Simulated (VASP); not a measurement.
# CrAs₂: DFT+U ground state, by Hubbard U and LDAUTYPE

CrAs₂, C2/m (no. 12), 6 atoms in the cell.

| Hubbard U (eV) | LDAUTYPE | Hund's J (eV) | Form of DFT+U | Gap (eV) | Largest site moment (muB) | Time (s) |
|---|---|---|---|---|---|---|
| Cr shell d, U 3.7 | 1 | 0.7 | Liechtenstein, U + J and J | 0.00 | 2.64 | 317 |
| Cr shell d, U 3 | 1 | – | Liechtenstein, J = 0 | 0.00 | 2.68 | 279 |
| Cr shell d, U 3.7 | 2 | 0.7 | Dudarev, U + J and J | 0.00 | 2.68 | 219 |
| Cr shell d, U 3 | 2 | – | Dudarev, U alone | 0.00 | 2.68 | 215 |
| Cr shell d, U 3 | 2 | – | Dudarev, U alone, symmetry off and atoms nudged | 0.00 | 2.68 | 506 |
| Cr shell d, U 3.7 | 4 | 0.7 | type 4, U + J and J | 0.00 | 0.00 | 830 |
| – | – | – | none | 0.00 | 0.00 | 233 |

Limits: The cell is the same for all forms and was relaxed for none; total energies under different U or different forms can't be compared; one set of starting moments was run, so another spin state or magnetic order may lie lower.

## Input of the first row

INCAR:
```
PREC = Accurate
ENCUT = 520
EDIFF = 1E-6
NELM = 200
ALGO = Normal
ISMEAR = 0
SIGMA = 0.05
LREAL = F
LASPH = T
LMAXMIX = 4
LORBIT = 11
LWAVE = F
LCHARG = F
GGA = PS
ISPIN = 2
MAGMOM = 0 0 0 0 4 -4
ISIF = 2
AMIX = 0.2
BMIX = 1E-4
AMIX_MAG = 0.8
BMIX_MAG = 1E-4
LDAU = T
LDAUTYPE = 1
LDAUL = -1 2
LDAUU = 0 3.7
LDAUJ = 0 0.7
LDAUPRINT = 1
```

KPOINTS:
```
k-points
0
Gamma
  8 8 4
```

POSCAR:
```
CrAs2
1.0
    4.4231574840     -1.5998334345      0.0000000000
    4.4231574840      1.5998334345      0.0000000000
   -3.7122536332      0.0000000000      6.4079709839
As Cr
4 2
Direct
    0.1490429600      0.1490429600      0.0356068400
    0.8509570400      0.8509570400      0.9643931600
    0.5957727700      0.5957727700      0.3967979000
    0.4042272300      0.4042272300      0.6032021000
    0.8456260900      0.8456260900      0.2984316200
    0.1543739100      0.1543739100      0.7015683800
```

Commands:
```
cat potpaw_PBE.64/As/POTCAR potpaw_PBE.64/Cr_pv/POTCAR > POTCAR
mpirun -np 4 vasp_std > vasp.out
```

VASP 6.6.1 took 317 s on 4 cores (AMD EPYC 7R43 (Zen 3)), a shared host.
